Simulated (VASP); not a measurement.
# MnCl2 (R-3m) in VASP: single point with PBEsol+U

Aim: the single point of MnCl2 with PBEsol+U.

Everything below comes from runs of VASP 6.6.1. Logs are shortened: lines on timing, memory, paths and dates and some standing lists are left out, and cuts for length are marked.

## Step 1: The cell of the first run

The structure is trigonal, space group R-3m (No. 166). The conventional cell has a = 3.686 Å, b = 3.686 Å, c = 17.470 Å, α = 90.00°, β = 90.00°, γ = 120.00°. Mn (site symmetry -3m) has 6 Cl at 2.58 Å within 3.4 Å. Cl (site symmetry 3m) has 3 Mn at 2.58 Å within 3.4 Å.

## Step 2: Single point, PBEsol+U, collinear spin, ferromagnetic start

Input file INCAR:

```
PREC = Accurate
ENCUT = 680
EDIFF = 1E-6
ISMEAR = 0
SIGMA = 0.05
LREAL = F
LASPH = T
NELM = 200
ALGO = Normal
ISIF = 2
LWAVE = F
LCHARG = T
ISPIN = 2
MAGMOM = 4.94 0.08 0.08
LORBIT = 11
LMAXMIX = 4
LDAU = T
LDAUTYPE = 2
LDAUL = 2 -1
LDAUU = 3 0
LDAUJ = 0 0
LDAUPRINT = 1
GGA = PS
LELF = T
LVHAR = T
NBANDS = 26
GGA_COMPAT = F
```

Input file KPOINTS:

```
Automatic mesh
0
Gamma
  6 6 6
```

Input file POSCAR:

```
MnCl2
1.0
    1.8430003400      1.0640567400      5.8233308300
   -1.8430003400      1.0640567400      5.8233308300
    0.0000000000     -2.1281134900      5.8233308300
Mn Cl
1 2
Direct
    0.0000000000      0.0000000000      0.0000000000
    0.2500000000      0.2500000000      0.2500000000
    0.7500000000      0.7500000000      0.7500000000
```

Potentials or basis: VASP PAW PBE potentials, release 64 (Mn_sv, Cl).

On the command line:

```console
> cat potpaw_PBE.64/Mn_sv/POTCAR potpaw_PBE.64/Cl/POTCAR > POTCAR
> mpirun -np 1 vasp_std > vasp.out
```

OUTCAR:

```text
PREC = Accurate
   ENCUT = 680
   EDIFF = 1E-6
   ISMEAR = 0
   LREAL = F
   LASPH = T
   NELM = 200
   ISIF = 2
   ISPIN = 2
   LORBIT = 11
   GGA = PS

 ion  position               nearest neighbor table
   1  0.000  0.000  0.000-   3 2.58   3 2.58   2 2.58   2 2.58   3 2.58   2 2.58
   2  0.250  0.250  0.250-   1 2.58   1 2.58   1 2.58
   3  0.750  0.750  0.750-   1 2.58   1 2.58   1 2.58

  LATTYP: Found a trigonal (rhomboedric) cell.
 ALAT       =     6.2000039480
 COS(alpha) =     0.8232754459

  Lattice vectors:

 A1 = (   1.8430003400,   1.0640567400,   5.8233308300)
 A2 = (  -1.8430003400,   1.0640567400,   5.8233308300)
 A3 = (   0.0000000000,  -2.1281134900,   5.8233308300)

Analysis of symmetry for initial positions (statically):
=====================================================================
 Subroutine PRICEL returns:
 Original cell was already a primitive cell.

 Routine SETGRP: Setting up the symmetry group for a
 trigonal (rhombohedral) supercell.

 Subroutine GETGRP returns: Found 12 space group operations
 (whereof 12 operations were pure point group operations)
 out of a pool of 12 trial point group operations.

The static configuration has the point symmetry D_3d.

Analysis of symmetry for dynamics (positions and initial velocities):
=====================================================================
 Subroutine PRICEL returns:
 Original cell was already a primitive cell.

 Routine SETGRP: Setting up the symmetry group for a
 trigonal (rhombohedral) supercell.

 Subroutine GETGRP returns: Found 12 space group operations
 (whereof 12 operations were pure point group operations)
 out of a pool of 12 trial point group operations.

The dynamic configuration has the point symmetry D_3d.

Analysis of structural, dynamic, and magnetic symmetry:
=====================================================================
 Subroutine PRICEL returns:
 Original cell was already a primitive cell.

 Routine SETGRP: Setting up the symmetry group for a
 trigonal (rhombohedral) supercell.

 Subroutine GETGRP returns: Found 12 space group operations
 (whereof 12 operations were pure point group operations)
 out of a pool of 12 trial point group operations.

The overall configuration has the point symmetry D_3d.

 Subroutine INISYM returns: Found 12 space group operations
 (whereof 12 operations are pure point group operations),
 and found     1 'primitive' translations

----------------------------------------------------------------------------------------

                                     Primitive cell

  volume of cell :      68.5193

  direct lattice vectors                    reciprocal lattice vectors
     1.843000340  1.064056740  5.823330830     0.271296749  0.156633251  0.057241009
    -1.843000340  1.064056740  5.823330830    -0.271296749  0.156633251  0.057241009
     0.000000000 -2.128113490  5.823330830     0.000000000 -0.313266501  0.057241009

  length of vectors
     6.200003948  6.200003948  6.200003950     0.318453190  0.318453190  0.318453190

  position of ions in fractional coordinates (direct lattice)
     0.000000000  0.000000000  0.000000000
     0.250000000  0.250000000  0.250000000
     0.750000000  0.750000000  0.750000000

  ion indices of the primitive-cell ions
   primitive index   ion index
                 1           1
                 2           2
                 3           3

----------------------------------------------------------------------------------------

 KPOINTS: Automatic mesh

Automatic generation of k-mesh.
 Grid dimensions read from file:
 generate k-points for:    6    6    6

[... 68 lines left out ...]
   NFREE  =      0    steps in history (QN), initial steepest desc. (CG)
   ISIF   =      2    stress and relaxation
   ISYM   =      2    0-nonsym 1-usesym 2-fastsym
   POTIM  = 0.5000    time-step for ionic-motion
   TEBEG  =    0.0;   TEEND  =   0.0 temperature during run
   PSTRESS=    0.0 pullay stress
   NELECT =      29.0000    total number of electrons
   NUPDOWN=      -1.0000    fix difference up-down
   EMIN   =  10.00;   EMAX   =-10.00  energy-range for DOS
   EFERMI =   0.00;   METHOD = LEGACY
   ISMEAR =     0;   SIGMA  =   0.05  broadening in eV -4-tet -1-fermi 0-gaus
   EFERMI_NEDOS =   21; number of points for ismear=-14 and -15
   IALGO  =     38    algorithm
   IMIX   =      4    mixing-type and parameters
     AMIX     =   0.40;   BMIX     =  1.00
     AMIX_MAG =   1.60;   BMIX_MAG =  1.00
  volume/ion in A,a.u.               =      22.84       154.13
  Fermi-wavevector in a.u.,A,eV,Ry     =   1.229145  2.322748 20.555654  1.510798
  Thomas-Fermi vector in A             =   2.364044
   LORBIT       =     11    0 simple, 1 ext, 2 COOP (PROOUT), +10 PAW based schemes
 LDA+U is selected, type is set to LDAUTYPE =  2
   angular momentum for each species LDAUL =     2   -1
   U (eV)           for each species LDAUU =   3.0  0.0
   J (eV)           for each species LDAUJ =   0.0  0.0
   GGA     = PS    functional components
   LHFCALC =     F    Hartree Fock is set to
   AEXX    =    0.0000 exact exchange contribution
   IVDW    =     0    specifies the selected vdW correction
   LEPSILON=     F    determine dielectric tensor
   LRPA    =     F    only Hartree local field effects (RPA)
 spin polarized calculation
 Gauss-broadening in eV      SIGMA  =   0.05
  energy-cutoff  :      680.00
  volume of cell :       68.52
 maximum number of plane-waves:      2774
 NGX is ok and might be reduce to    54
   NGX = 27   NGY = 27   NGZ = 27

atom =   1  type =  1  l = 2

 onsite density matrix

spin component  1

  0.9093  0.0000 -0.0000  0.0122 -0.0000
  0.0000  0.9179 -0.0000 -0.0000  0.0122
 -0.0000 -0.0000  0.9023 -0.0000  0.0000
  0.0122 -0.0000 -0.0000  0.9179  0.0000
 -0.0000  0.0122  0.0000  0.0000  0.9093

spin component  2

  0.0271 -0.0000  0.0000  0.0225  0.0000
 -0.0000  0.0397  0.0000  0.0000  0.0225
  0.0000  0.0000  0.0097  0.0000  0.0000
  0.0225  0.0000  0.0000  0.0397 -0.0000
  0.0000  0.0225  0.0000 -0.0000  0.0271

 occupancies and eigenvectors

  o =  0.0097  v =  0.0000  0.0000  0.0000  0.0000  0.0000  0.0000 -0.0000 -1.0000 -0.0000  0.0000      0.0000  0.0000  0.0000  0.0000  0.0000  0.0000  0.0000  0.0000  0.0000  0.0000
  o =  0.0100  v =  0.0000  0.0000  0.0000  0.0000  0.0000  0.0000  0.6044 -0.0000 -0.0000 -0.7967      0.0000  0.0000  0.0000  0.0000  0.0000  0.0000  0.0000  0.0000  0.0000  0.0000
  o =  0.0100  v =  0.0000  0.0000  0.0000  0.0000  0.0000  0.7967 -0.0000  0.0000 -0.6044  0.0000      0.0000  0.0000  0.0000  0.0000  0.0000  0.0000  0.0000  0.0000  0.0000  0.0000
  o =  0.0568  v =  0.0000  0.0000  0.0000  0.0000  0.0000 -0.6044  0.0000  0.0000 -0.7967  0.0000      0.0000  0.0000  0.0000  0.0000  0.0000  0.0000  0.0000  0.0000  0.0000  0.0000
  o =  0.0568  v =  0.0000  0.0000  0.0000  0.0000  0.0000  0.0000  0.7967  0.0000  0.0000  0.6044      0.0000  0.0000  0.0000  0.0000  0.0000  0.0000  0.0000  0.0000  0.0000  0.0000
  o =  0.9006  v =  0.0000 -0.5774 -0.0000  0.0000  0.8165  0.0000  0.0000  0.0000  0.0000  0.0000      0.0000  0.0000  0.0000  0.0000  0.0000  0.0000  0.0000  0.0000  0.0000  0.0000
  o =  0.9006  v = -0.8165  0.0000 -0.0000  0.5774 -0.0000  0.0000  0.0000  0.0000  0.0000  0.0000      0.0000  0.0000  0.0000  0.0000  0.0000  0.0000  0.0000  0.0000  0.0000  0.0000
  o =  0.9023  v =  0.0000 -0.0000  1.0000  0.0000  0.0000  0.0000  0.0000  0.0000  0.0000  0.0000      0.0000  0.0000  0.0000  0.0000  0.0000  0.0000  0.0000  0.0000  0.0000  0.0000
  o =  0.9266  v = -0.5774  0.0000  0.0000 -0.8165  0.0000  0.0000  0.0000  0.0000  0.0000  0.0000      0.0000  0.0000  0.0000  0.0000  0.0000  0.0000  0.0000  0.0000  0.0000  0.0000
  o =  0.9266  v =  0.0000 -0.8165 -0.0000 -0.0000 -0.5774  0.0000  0.0000  0.0000  0.0000  0.0000      0.0000  0.0000  0.0000  0.0000  0.0000  0.0000  0.0000  0.0000  0.0000  0.0000

 number of electron      28.9999997 magnetization       4.9999792

 Free energy of the ion-electron system (eV)
  ---------------------------------------------------
  ext. energy  EPLUGINS =         0.00000000
  ---------------------------------------------------
  free energy    TOTEN  =       -15.75742217 eV

  energy without entropy =      -15.75742217  energy(sigma->0) =      -15.75742217

 E-fermi :   2.5292     XC(G=0):  -9.2017

 val. band max:        2.3172051813   @ k =   0.5000   0.5000   0.5000
 cond. band min:       5.4031822126   @ k =   0.5000   0.5000   0.0000
 fundamental gap:      3.0859770313
 Fermi energy:         2.5291546201

 spin component 1

 k-point     1 :       0.0000    0.0000    0.0000
  band No.  band energies     occupation
      1     -77.8860      1.00000
      2     -46.7587      1.00000
      3     -46.7558      1.00000
      4     -46.7558      1.00000
      5     -12.4000      1.00000
      6     -11.6128      1.00000
[... 1385 lines left out ...]
     25      16.1882      0.00000
     26      17.2005      0.00000

 [... further k-points ...]

------------------------ aborting loop because EDIFF is reached ----------------------------------------

  FORCE on cell =-STRESS in cart. coord.  units (eV):
  Direction    XX          YY          ZZ          XY          YZ          ZX
  --------------------------------------------------------------------------------------
  -------------------------------------------------------------------------------------
  Total       -0.9425469     -0.9425469     -1.1864309      0.0000000      0.0000000      0.0000000
  in kB      -22.0394445    -22.0394445    -27.7421487      0.0000000      0.0000000      0.0000000
  external PRESSURE =     -23.9403459 kB  Pullay stress =       0.0000000 kB

 VOLUME and BASIS-vectors are now :
 -----------------------------------------------------------------------------
  energy-cutoff  :      680.00
  volume of cell :       68.52
      direct lattice vectors                 reciprocal lattice vectors
     1.843000340  1.064056740  5.823330830     0.271296749  0.156633251  0.057241009
    -1.843000340  1.064056740  5.823330830    -0.271296749  0.156633251  0.057241009
     0.000000000 -2.128113490  5.823330830     0.000000000 -0.313266501  0.057241009

 POSITION                                       TOTAL-FORCE (eV/Angst)
 -----------------------------------------------------------------------------------
      0.00000      0.00000      0.00000         0.000000      0.000000     -0.000000
      0.00000     -0.00000      4.36750         0.000000     -0.000000      0.584478
      0.00000     -0.00000     13.10249         0.000000      0.000000     -0.584478
 -----------------------------------------------------------------------------------
    total drift:                                0.000000      0.000000     -0.000000

  FREE ENERGIE OF THE ION-ELECTRON SYSTEM (eV)
  ---------------------------------------------------
  free  energy   TOTEN  =       -15.7574221689 eV

  energy  without entropy=      -15.7574221689  energy(sigma->0) =      -15.75742217

 total charge

# of ion       s       p       d       tot
------------------------------------------
    1        2.110   6.002   4.679  12.791
    2        1.590   3.499   0.000   5.089
    3        1.590   3.499   0.000   5.089
--------------------------------------------------
tot          5.290  13.000   4.679  22.969

 magnetization (x)

# of ion       s       p       d       tot
------------------------------------------
    1        0.022   0.013   4.397   4.433
    2        0.006   0.056   0.000   0.063
    3        0.006   0.056   0.000   0.063
--------------------------------------------------
tot          0.035   0.126   4.397   4.558
```

It took 7.9 min on 1 thread of AMD EPYC 7R13 (Zen 3), shared host; peak memory 0.53 GiB.

Results:

- Free energy: -15.7574 eV
- Pressure: -2.4 GPa
- Largest force: 0.584 eV/Å
- Band gap on the k mesh: 3.09 eV (least direct gap 3.11 eV)
- Net moment: 5.00 μB per cell
- Site moments: Mn +4.43; Cl +0.06 μB
- Valence electrons inside the program's atomic spheres: Mn 12.79; Cl 5.09

Forces in eV/Å, atoms in the order of the input:
```
Mn   0.000  0.000  0.000
Cl   0.000  0.000  0.584
Cl   0.000  0.000 -0.584
```

Eigenvalues of the final occupation matrices:
| site | spin | trace | eigenvalues |
| --- | --- | --- | --- |
| site 1 d | 1 | 4.56 | 0.90 0.90 0.90 0.93 0.93 |
| site 1 d | 2 | 0.14 | 0.01 0.01 0.01 0.06 0.06 |

Caveat: the PAW data sets were made with another functional, which shifts forces and pressure a little; a cell with one magnetic atom can't hold antiferromagnetic order, which such compounds often take.
